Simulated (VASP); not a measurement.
# Band-edge properties of AlAs (F-43m), part 2 of 7

Aim: the gap of AlAs, the masses at its band edges and their response to strain. The start is a cell from a database of measured crystal structures.

VASP 6.6.1, plane waves and PAW; the level of theory is named at each step.

So far, least gap on mesh and path (eV): step 3 (bands on a dense mesh) 1.32.

### Step 4. Effective masses

Level of this step: PBEsol; plane waves and PAW (Al, As) (VASP).

Masses follow from the curvature at each edge; two step lengths test the parabola and the numerical noise.

INCAR

```
SYSTEM = AlAs
PREC = Accurate
ENCUT = 400
EDIFF = 1E-08
NELM = 100
ISMEAR = 0
SIGMA = 0.02
LREAL = .FALSE.
ALGO = Normal
GGA = PS
NBANDS = 10
LORBIT = 11
LWAVE = .FALSE.
LCHARG = .FALSE.
KPAR = 4
```

POSCAR

```
AlAs
1.0
    0.0000000000      2.8304000000      2.8304000000
    2.8304000000      0.0000000000      2.8304000000
    2.8304000000      2.8304000000      0.0000000000
Al As
1 1
Direct
    0.0000000000      0.0000000000      0.0000000000
    0.2500000000      0.2500000000      0.2500000000
```

KPOINTS

```
Automatic mesh
0
Gamma
8 8 8
0 0 0
```

KPOINTS_OPT

```
points round the band edges
26
Reciprocal
  0.0000000000   0.0000000000   0.0000000000 1
  0.5000000000   0.5000000000   0.0000000000 1
  0.0000000000  -0.0036037772  -0.0036037772 1
  0.0000000000   0.0036037772   0.0036037772 1
 -0.0036037772   0.0000000000  -0.0036037772 1
  0.0036037772   0.0000000000   0.0036037772 1
 -0.0036037772  -0.0036037772   0.0000000000 1
  0.0036037772   0.0036037772   0.0000000000 1
  0.0000000000  -0.0135141645  -0.0135141645 1
  0.0000000000   0.0135141645   0.0135141645 1
 -0.0135141645   0.0000000000  -0.0135141645 1
  0.0135141645   0.0000000000   0.0135141645 1
 -0.0135141645  -0.0135141645   0.0000000000 1
  0.0135141645   0.0135141645   0.0000000000 1
  0.5000000000   0.4963962228  -0.0036037772 1
  0.5000000000   0.5036037772   0.0036037772 1
  0.4963962228   0.5000000000  -0.0036037772 1
  0.5036037772   0.5000000000   0.0036037772 1
  0.4963962228   0.4963962228   0.0000000000 1
  0.5036037772   0.5036037772   0.0000000000 1
  0.5000000000   0.4864858355  -0.0135141645 1
  0.5000000000   0.5135141645   0.0135141645 1
  0.4864858355   0.5000000000  -0.0135141645 1
  0.5135141645   0.5000000000   0.0135141645 1
  0.4864858355   0.4864858355   0.0000000000 1
  0.5135141645   0.5135141645   0.0000000000 1
```

PAW data sets: Al and As (PBE family, release 64).

Run with:

```
$ mpirun -np 4 vasp_std
```

What it wrote:

```text
[... set-up lines as in an earlier step ...]
 entering main loop
       N       E                     dE             d eps       ncg     rms          rms(c)
[... 11 cycles as in an earlier step ...]
DAV:  12    -0.100619382981E+02    0.10633E-06   -0.17608E-06   638   0.581E-03    0.312E-03
DAV:  13    -0.100619382976E+02    0.46617E-09   -0.17356E-07   646   0.199E-03    0.118E-03
DAV:  14    -0.100619383080E+02   -0.10378E-07   -0.36337E-08   632   0.866E-04    0.181E-04
DAV:  15    -0.100619383047E+02    0.32946E-08   -0.52861E-10   336   0.164E-04
   1 F= -.10061938E+02 E0= -.10061938E+02  d E =-.223148E-11
 Start KPOINTS_OPT (optional k-point list driver)
k-point batch [1-26\26]
       N       E                     dE             ncg
DAV:   1     0.575819628888E+03   -0.29476E+04      528
DAV:   2     0.406226577888E+02   -0.53520E+03      724
DAV:   3     0.230902874098E+02   -0.17532E+02      804
DAV:   4     0.230138129752E+02   -0.76474E-01      638
DAV:   5     0.230127192829E+02   -0.10937E-02      734
DAV:   6     0.230126931499E+02   -0.26133E-04      664
DAV:   7     0.230126923937E+02   -0.75617E-06      720
DAV:   8     0.230126923726E+02   -0.21136E-07      702
DAV:   9     0.230126923730E+02    0.45568E-09      586
```

It took 6.4 s on 4 MPI ranks of AMD EPYC 7R43, shared host; peak memory 0.5 GiB.

Parts of OUTCAR (step 4):

```text
The static configuration has the point symmetry T_d .

 Found     29 irreducible k-points:

   NELECT =       8.0000    total number of electrons

 E-fermi :   3.8855

 k-point     1 :       0.0000    0.0000    0.0000
  band No.  band energies     occupation
      1      -8.0853      2.00000
      2       3.8025      2.00000
      3       3.8025      2.00000
      4       3.8025      2.00000
      5       5.7818      0.00000
      6       8.0645      0.00000
      7       8.0645      0.00000
      8       8.0645      0.00000
      9      12.5132      0.00000
    ...

 k-point     2 :       0.1250    0.0000    0.0000
  band No.  band energies     occupation
      1      -7.9318      2.00000
      2       2.3586      2.00000
      3       3.6408      2.00000
      4       3.6408      2.00000
      5       6.5413      0.00000
      6       8.3470      0.00000
      7       8.3470      0.00000
      8       8.4548      0.00000
      9      12.1640      0.00000
    ...

  Total        0.2282751      0.2282751      0.2282751      0.0000000      0.0000000     -0.0000000
  in kB        8.0648379      8.0648379      8.0648379      0.0000000      0.0000000     -0.0000000
  external PRESSURE =       8.0648379 kB  Pullay stress =       0.0000000 kB

 POSITION                                       TOTAL-FORCE (eV/Angst)
 -----------------------------------------------------------------------------------
      0.00000      0.00000      0.00000        -0.000000      0.000000      0.000000
      1.41520      1.41520      1.41520         0.000000     -0.000000     -0.000000
 -----------------------------------------------------------------------------------
    total drift:                                0.000000      0.000000      0.000000

  FREE ENERGIE OF THE ION-ELECTRON SYSTEM (eV)
  ---------------------------------------------------
  free  energy   TOTEN  =       -10.0619383047 eV

  energy  without entropy=      -10.0619383047  energy(sigma->0) =      -10.06193830

[... 9 parts as in an earlier step ...]

[... 5 further parts left out ...]
```

Numbers from this step:

- SCF cycles: 15
- bands: 10
- irreducible k-points: 29
- Fermi energy: 3.885 eV
- pressure: 0.8065 GPa

Central differences; holes have negative curvature. Effective masses along the Cartesian axes:

```csv
edge,band from the gap,direction,step (Å⁻¹),mass (electron masses)
VBM,-1,x,0.008,-0.4729
VBM,-2,x,0.008,-0.473
VBM,-3,x,0.008,-0.1155
VBM,-1,y,0.008,-0.4729
VBM,-2,y,0.008,-0.473
VBM,-3,y,0.008,-0.1155
VBM,-1,z,0.008,-0.4729
VBM,-2,z,0.008,-0.473
VBM,-3,z,0.008,-0.1155
VBM,-1,x,0.03,-0.4743
VBM,-2,x,0.03,-0.4743
VBM,-3,x,0.03,-0.1172
VBM,-1,y,0.03,-0.4743
VBM,-2,y,0.03,-0.4743
VBM,-3,y,0.03,-0.1172
VBM,-1,z,0.03,-0.4743
VBM,-2,z,0.03,-0.4743
VBM,-3,z,0.03,-0.1172
CBM,1,x,0.008,0.2323
CBM,1,y,0.008,0.2323
CBM,1,z,0.008,0.8198
CBM,1,x,0.03,0.2328
CBM,1,y,0.03,0.2328
CBM,1,z,0.03,0.8195
```

The run ends at a pressure of 0.81 GPa.

### Step 5. Bands with spin-orbit coupling

This step: PBEsol, spin-orbit coupling; plane waves and PAW (Al, As) (VASP 6.6.1).

Spin-orbit coupling can split and shift the band edges, more so for heavy elements, so the bands are solved again with spinors.

INCAR

```
SYSTEM = AlAs
PREC = Accurate
ENCUT = 400
EDIFF = 1E-06
NELM = 100
ISMEAR = 0
SIGMA = 0.02
LREAL = .FALSE.
ALGO = Normal
GGA = PS
LNONCOLLINEAR = .TRUE.
MAGMOM = 0 0 0 0 0 0
NBANDS = 20
GGA_COMPAT = .FALSE.
LASPH = .TRUE.
LSORBIT = .TRUE.
LORBIT = 11
LWAVE = .FALSE.
LCHARG = .FALSE.
KPAR = 4
ISIF = 2
```

POSCAR is that of step 4.

KPOINTS is that of step 4.

KPOINTS_OPT

```
Line mode
16
Line-mode
Reciprocal
  0.00000000   0.00000000   0.00000000 GAMMA
  0.50000000   0.00000000   0.50000000 X

  0.50000000   0.00000000   0.50000000 X
  0.50000000   0.25000000   0.75000000 W

  0.50000000   0.25000000   0.75000000 W
  0.37500000   0.37500000   0.75000000 K

  0.37500000   0.37500000   0.75000000 K
  0.00000000   0.00000000   0.00000000 GAMMA

  0.00000000   0.00000000   0.00000000 GAMMA
  0.50000000   0.50000000   0.50000000 L

  0.50000000   0.50000000   0.50000000 L
  0.62500000   0.25000000   0.62500000 U

  0.62500000   0.25000000   0.62500000 U
  0.50000000   0.25000000   0.75000000 W

  0.50000000   0.25000000   0.75000000 W
  0.50000000   0.50000000   0.50000000 L

  0.50000000   0.50000000   0.50000000 L
  0.37500000   0.37500000   0.75000000 K

  0.62500000   0.25000000   0.62500000 U
  0.50000000   0.00000000   0.50000000 X
```

Run with:

```
$ mpirun -np 4 vasp_ncl
```

What it wrote:

```text
[... set-up lines as in an earlier step ...]
 entering main loop
       N       E                     dE             d eps       ncg     rms          rms(c)
DAV:   1     0.148043886026E+02    0.14804E+02   -0.22859E+03  1720   0.502E+02
DAV:   2    -0.893344759268E+01   -0.23738E+02   -0.21742E+02  2252   0.983E+01
DAV:   3    -0.103292928952E+02   -0.13958E+01   -0.13853E+01  2220   0.225E+01
DAV:   4    -0.103429736757E+02   -0.13681E-01   -0.13678E-01  2020   0.268E+00
DAV:   5    -0.103432422018E+02   -0.26853E-03   -0.26852E-03  2064   0.379E-01    0.328E+00
DAV:   6    -0.101227951538E+02    0.22045E+00   -0.15369E-01  1940   0.233E+00    0.187E+00
DAV:   7    -0.100758439907E+02    0.46951E-01   -0.10748E-01  2052   0.182E+00    0.624E-01
DAV:   8    -0.100742375314E+02    0.16065E-02   -0.82834E-03  1848   0.577E-01    0.119E-01
DAV:   9    -0.100742318968E+02    0.56346E-05   -0.33830E-04  1996   0.138E-01    0.717E-02
DAV:  10    -0.100742668484E+02   -0.34952E-04   -0.47772E-05  2068   0.397E-02    0.330E-02
DAV:  11    -0.100742826463E+02   -0.15798E-04   -0.37314E-05  1912   0.388E-02    0.778E-03
DAV:  12    -0.100742818956E+02    0.75076E-06   -0.28555E-06  1860   0.109E-02
   1 F= -.10074282E+02 E0= -.10074282E+02  d E =-.659173E-29  mag=     0.0000     0.0000    -0.0000
 Start KPOINTS_OPT (optional k-point list driver)
k-point batch [1-43\160]
       N       E                     dE             ncg
DAV:   1     0.672356026022E+03   -0.80191E+04     1720
DAV:   2    -0.281228096479E+03   -0.95358E+03     2340
DAV:   3    -0.330944011494E+03   -0.49716E+02     2244
DAV:   4    -0.331396041987E+03   -0.45203E+00     2060
DAV:   5    -0.331405206486E+03   -0.91645E-02     2152
DAV:   6    -0.331405499806E+03   -0.29332E-03     2112
DAV:   7    -0.331405512543E+03   -0.12737E-04     2036
DAV:   8    -0.331405513010E+03   -0.46683E-06     1580
[...]
k-point batch [130-160\160]
       N       E                     dE             ncg
DAV:   1     0.298873919768E+04   -0.69167E+04     1240
DAV:   2     0.231793554644E+04   -0.67080E+03     1632
DAV:   3     0.228420709363E+04   -0.33728E+02     1628
DAV:   4     0.228390220388E+04   -0.30489E+00     1396
DAV:   5     0.228389597373E+04   -0.62301E-02     1552
DAV:   6     0.228389577290E+04   -0.20083E-03     1468
DAV:   7     0.228389576428E+04   -0.86176E-05     1488
DAV:   8     0.228389576396E+04   -0.31590E-06      972
```

It took 48 s on 4 MPI ranks; peak memory 0.97 GiB; 3.1 min of CPU time.

From OUTCAR (step 5):

```text
   k-points           NKPTS =     43   k-points in BZ     NKDIM =     43   number of bands    NBANDS=     20

   NELECT =       8.0000    total number of electrons

 E-fermi :   4.0504

 k-point     1 :       0.0000    0.0000    0.0000
  band No.  band energies     occupation
    ...
      4       3.6035      1.00000
      5       3.8992      1.00000
      6       3.8992      1.00000
      7       3.8992      1.00000
      8       3.8992      1.00000
      9       5.7823      0.00000
     10       5.7823      0.00000
     11       8.0442      0.00000
     12       8.0442      0.00000
     13       8.0756      0.00000
    ...

  Total        0.2318094      0.2318094      0.2318094      0.0000000      0.0000000     -0.0000000
  in kB        8.1897022      8.1897022      8.1897022      0.0000000      0.0000000     -0.0000000
  external PRESSURE =       8.1897022 kB  Pullay stress =       0.0000000 kB

  FREE ENERGIE OF THE ION-ELECTRON SYSTEM (eV)
  ---------------------------------------------------
  free  energy   TOTEN  =       -10.0742818956 eV

  energy  without entropy=      -10.0742818956  energy(sigma->0) =      -10.07428190

 Spin-Orbit-Coupling matrix elements
 Ion:    1  E_soc:     -0.0001863
 Ion:    2  E_soc:     -0.0227336

 magnetization (x)
# of ion       s       p       d       tot
------------------------------------------
    1        0.000   0.000   0.000   0.000
    2        0.000   0.000  -0.000  -0.000
--------------------------------------------------
tot          0.000   0.000  -0.000   0.000

 magnetization (y)
# of ion       s       p       d       tot
------------------------------------------
    1        0.000  -0.000   0.000   0.000
    2        0.000   0.000  -0.000   0.000
--------------------------------------------------
tot          0.000  -0.000  -0.000   0.000

 magnetization (z)
# of ion       s       p       d       tot
------------------------------------------
    1        0.000  -0.000   0.000  -0.000
    2        0.000  -0.000  -0.000  -0.000
--------------------------------------------------
tot          0.000  -0.000  -0.000  -0.000

[... 7 parts as in an earlier step ...]

[... 10 further parts left out ...]
```

LASPH is on here and off in the session's scalar semilocal runs, so a comparison with those holds both changes.

Numbers from this step:

```
SCF cycles                        : 12
bands                             : 20
irreducible k-points              : 43
free energy (TOTEN)               : -10.07 eV
Fermi energy                      : 4.050 eV
pressure                          : 0.8190 GPa
least gap on mesh and path        : 1.221 eV
least direct gap on mesh and path : 1.883 eV
```

The spin moment in the PAW sphere vanishes on all atoms.

On-site spin-orbit energy by atom:

```csv
atom,on-site spin-orbit energy (eV)
Al1,-0.0002
As2,-0.0227
```

Electronic bands along the path, in eV, zero at the valence-band top; v1 is the highest filled band, c1 the lowest empty one:

```csv
point,v4,v3,v2,v1,c1,c2,c3,c4
Γ,0.00,0.00,0.00,0.00,1.88,1.88,4.14,4.14
0.53 of the way,-1.62,-1.62,-1.48,-1.48,2.28,2.28,3.45,3.45
X,-2.35,-2.35,-2.22,-2.22,1.22,1.22,2.12,2.12
0.53 of the way,-2.93,-2.84,-2.69,-2.68,2.43,2.43,3.35,3.40
W,-3.38,-3.26,-2.95,-2.95,4.13,4.13,5.47,5.54
0.53 of the way,-3.52,-3.43,-2.40,-2.36,2.84,2.87,4.88,4.94
K,-3.60,-3.51,-1.91,-1.91,2.04,2.05,4.78,4.83
0.53 of the way,-1.96,-1.90,-0.48,-0.48,3.54,3.58,4.65,4.68
Γ,0.00,0.00,0.00,0.00,1.88,1.88,4.14,4.14
0.47 of the way,-0.63,-0.63,-0.45,-0.45,2.51,2.51,4.75,4.75
L,-1.01,-1.01,-0.84,-0.84,1.98,1.98,4.53,4.53
0.47 of the way,-2.49,-2.44,-1.31,-1.30,2.84,2.85,4.68,4.69
U,-3.60,-3.51,-1.91,-1.91,2.04,2.05,4.78,4.83
0.47 of the way,-3.52,-3.43,-2.40,-2.36,2.84,2.87,4.88,4.94
W,-3.38,-3.26,-2.95,-2.95,4.13,4.13,5.47,5.54
0.53 of the way,-2.72,-2.65,-1.58,-1.54,3.41,3.47,4.04,4.04
L,-1.01,-1.01,-0.84,-0.84,1.98,1.98,4.53,4.53
0.47 of the way,-2.49,-2.44,-1.31,-1.30,2.84,2.85,4.68,4.69
K,-3.60,-3.51,-1.91,-1.91,2.04,2.05,4.78,4.83
jump to U,-3.60,-3.51,-1.91,-1.91,2.04,2.05,4.78,4.83
0.53 of the way,-2.81,-2.77,-2.20,-2.19,1.55,1.56,2.74,2.78
X,-2.35,-2.35,-2.22,-2.22,1.22,1.22,2.12,2.12
```

Of the projections kept (Al, As), the largest for each band there; the rest of the weight can lie on other orbitals:

```csv
point,v4,v3,v2,v1,c1,c2,c3,c4
Γ,As 0.92,As 0.92,As 0.92,As 0.92,As 0.64,As 0.64,Al 0.72,Al 0.72
X,As 0.78,As 0.78,As 0.77,As 0.77,As 0.57,As 0.57,Al 0.58,Al 0.58
W,As 0.81,As 0.80,As 0.72,As 0.72,As 0.98,As 0.98,As 0.63,Al 0.58
K,As 0.77,As 0.76,As 0.79,As 0.79,As 0.51,As 0.51,As 0.67,As 0.67
Γ,As 0.92,As 0.92,As 0.92,As 0.92,As 0.64,As 0.64,Al 0.72,Al 0.72
L,As 0.84,As 0.84,As 0.83,As 0.83,Al 0.53,Al 0.53,Al 0.55,Al 0.55
```

### Step 6. Effective masses with spin-orbit coupling

The masses are taken again with the coupling, at the edges of the step before.

Changes to INCAR since step 5:

```diff
@@ -3,3 +3,3 @@
 ENCUT = 400
-EDIFF = 1E-06
+EDIFF = 1E-08
 NELM = 100
@@ -20,2 +20 @@
 KPAR = 4
-ISIF = 2
```

POSCAR is that of step 5.

KPOINTS is that of step 5.

KPOINTS_OPT

```
points round the band edges
26
Reciprocal
  0.0000000000   0.0000000000   0.0000000000 1
  0.5000000000   0.5000000000   0.0000000000 1
  0.0000000000  -0.0036037772  -0.0036037772 1
  0.0000000000   0.0036037772   0.0036037772 1
 -0.0036037772   0.0000000000  -0.0036037772 1
  0.0036037772   0.0000000000   0.0036037772 1
 -0.0036037772  -0.0036037772   0.0000000000 1
  0.0036037772   0.0036037772   0.0000000000 1
  0.0000000000  -0.0135141645  -0.0135141645 1
  0.0000000000   0.0135141645   0.0135141645 1
 -0.0135141645   0.0000000000  -0.0135141645 1
  0.0135141645   0.0000000000   0.0135141645 1
 -0.0135141645  -0.0135141645   0.0000000000 1
  0.0135141645   0.0135141645   0.0000000000 1
  0.5000000000   0.4963962228  -0.0036037772 1
  0.5000000000   0.5036037772   0.0036037772 1
  0.4963962228   0.5000000000  -0.0036037772 1
  0.5036037772   0.5000000000   0.0036037772 1
  0.4963962228   0.4963962228   0.0000000000 1
  0.5036037772   0.5036037772   0.0000000000 1
  0.5000000000   0.4864858355  -0.0135141645 1
  0.5000000000   0.5135141645   0.0135141645 1
  0.4864858355   0.5000000000  -0.0135141645 1
  0.5135141645   0.5000000000   0.0135141645 1
  0.4864858355   0.4864858355   0.0000000000 1
  0.5135141645   0.5135141645   0.0000000000 1
```

Run with:

```
$ mpirun -np 4 vasp_ncl
```

What it wrote:

```text
[... set-up lines as in an earlier step ...]
 entering main loop
       N       E                     dE             d eps       ncg     rms          rms(c)
[... 11 cycles as in an earlier step ...]
DAV:  12    -0.100742818956E+02    0.75076E-06   -0.28555E-06  1860   0.109E-02    0.429E-03
DAV:  13    -0.100742818146E+02    0.80946E-07   -0.63633E-07  1972   0.430E-03    0.115E-03
DAV:  14    -0.100742818253E+02   -0.10608E-07   -0.19358E-08  2032   0.899E-04    0.103E-03
DAV:  15    -0.100742818330E+02   -0.77334E-08   -0.13191E-09   980   0.239E-04
   1 F= -.10074282E+02 E0= -.10074282E+02  d E =-.935793E-29  mag=    -0.0000    -0.0000     0.0000
 Start KPOINTS_OPT (optional k-point list driver)
k-point batch [1-26\26]
       N       E                     dE             ncg
DAV:   1     0.663713110526E+03   -0.24967E+04     1040
DAV:   2     0.343380825148E+02   -0.62938E+03     1360
DAV:   3     0.291145080147E+00   -0.34047E+02     1464
DAV:   4    -0.241581287583E-01   -0.31530E+00     1304
DAV:   5    -0.303573149354E-01   -0.61992E-02     1324
DAV:   6    -0.305174684061E-01   -0.16015E-03     1328
DAV:   7    -0.305242753031E-01   -0.68069E-05     1328
DAV:   8    -0.305245586333E-01   -0.28333E-06     1276
DAV:   9    -0.305245729771E-01   -0.14344E-07     1212
DAV:  10    -0.305245738115E-01   -0.83439E-09     1004
```

Elapsed: 27 s, on 4 MPI ranks; peak memory 0.96 GiB.

OUTCAR, selected parts (step 6):

```text
   NELECT =       8.0000    total number of electrons

 E-fermi :   4.0503

 k-point     1 :       0.0000    0.0000    0.0000
  band No.  band energies     occupation
    ...
      4       3.6040      1.00000
      5       3.8996      1.00000
      6       3.8996      1.00000
      7       3.8996      1.00000
      8       3.8996      1.00000
      9       5.7828      0.00000
     10       5.7828      0.00000
     11       8.0442      0.00000
     12       8.0442      0.00000
     13       8.0757      0.00000
    ...

  Total        0.2280491      0.2280491      0.2280491      0.0000000      0.0000000      0.0000000
  in kB        8.0568526      8.0568526      8.0568526      0.0000000      0.0000000      0.0000000
  external PRESSURE =       8.0568526 kB  Pullay stress =       0.0000000 kB

  FREE ENERGIE OF THE ION-ELECTRON SYSTEM (eV)
  ---------------------------------------------------
  free  energy   TOTEN  =       -10.0742818330 eV

  energy  without entropy=      -10.0742818330  energy(sigma->0) =      -10.07428183

 Spin-Orbit-Coupling matrix elements
 Ion:    1  E_soc:     -0.0001863
 Ion:    2  E_soc:     -0.0227314

 magnetization (x)
# of ion       s       p       d       tot
------------------------------------------
    1       -0.000  -0.000   0.000  -0.000
    2       -0.000   0.000  -0.000  -0.000
--------------------------------------------------
tot         -0.000  -0.000  -0.000  -0.000

 magnetization (y)
# of ion       s       p       d       tot
------------------------------------------
    1        0.000   0.000   0.000   0.000
    2       -0.000   0.000  -0.000  -0.000
--------------------------------------------------
tot          0.000   0.000  -0.000   0.000

 magnetization (z)
# of ion       s       p       d       tot
------------------------------------------
    1       -0.000  -0.000   0.000  -0.000
    2        0.000  -0.000  -0.000  -0.000
--------------------------------------------------
tot         -0.000  -0.000  -0.000  -0.000

[... 9 parts as in an earlier step ...]

[... 9 further parts left out ...]
```

This step gave:

| Quantity | Value |
| --- | --- |
| SCF cycles | 15 |
| pressure | 0.8057 GPa |

The spin moment in the PAW sphere vanishes on all atoms.

On-site spin-orbit energy by atom:

```csv
atom,on-site spin-orbit energy (eV)
Al1,-0.0002
As2,-0.0227
```

Central differences; holes have negative curvature; where spin-orbit coupling splits two bands linearly in k, both show the mean of their inverse masses, since the separate values hang on the step. Effective masses along the Cartesian axes:

```csv
edge,band from the gap,direction,step (Å⁻¹),mass (electron masses)
VBM,-1,x,0.008,-0.457
VBM,-2,x,0.008,-0.457
VBM,-3,x,0.008,-0.146
VBM,-4,x,0.008,-0.146
VBM,-1,y,0.008,-0.457
VBM,-2,y,0.008,-0.457
VBM,-3,y,0.008,-0.146
VBM,-4,y,0.008,-0.146
VBM,-1,z,0.008,-0.457
VBM,-2,z,0.008,-0.457
VBM,-3,z,0.008,-0.146
VBM,-4,z,0.008,-0.146
VBM,-1,x,0.03,-0.4584
VBM,-2,x,0.03,-0.4584
VBM,-3,x,0.03,-0.1502
VBM,-4,x,0.03,-0.1502
VBM,-1,y,0.03,-0.4584
VBM,-2,y,0.03,-0.4584
VBM,-3,y,0.03,-0.1502
VBM,-4,y,0.03,-0.1502
VBM,-1,z,0.03,-0.4584
VBM,-2,z,0.03,-0.4584
VBM,-3,z,0.03,-0.1502
VBM,-4,z,0.03,-0.1502
CBM,1,x,0.008,0.2324
CBM,2,x,0.008,0.2324
CBM,1,y,0.008,0.2324
CBM,2,y,0.008,0.2324
CBM,1,z,0.008,0.8197
CBM,2,z,0.008,0.8197
CBM,1,x,0.03,0.2329
CBM,2,x,0.03,0.2329
CBM,1,y,0.03,0.2329
CBM,2,y,0.03,0.2329
CBM,1,z,0.03,0.8194
CBM,2,z,0.03,0.8194
```

(Part 2 of 7 ends here.)

[Lines on the potential files, build, host, timing and source positions are cut from VASP's logs without a mark.]

[Logs are printed without paths, hosts, clocks, repeated set-up lines and the standing remarks that a program may print on its own settings, such as how far it seeks lower states.]

[Hosts, paths, dates, database ids (printed as entryN), source tags and the programs' standing remarks are cut or masked in the printed files.]

[In band tables of VASP the shares of atoms and orbitals are scaled to a sum of 1 inside the atoms' spheres.]

[Gaps and slopes under strain along one axis are those of the sampled path and mesh points; where strain splits equal valleys, another of them can be the edge.]
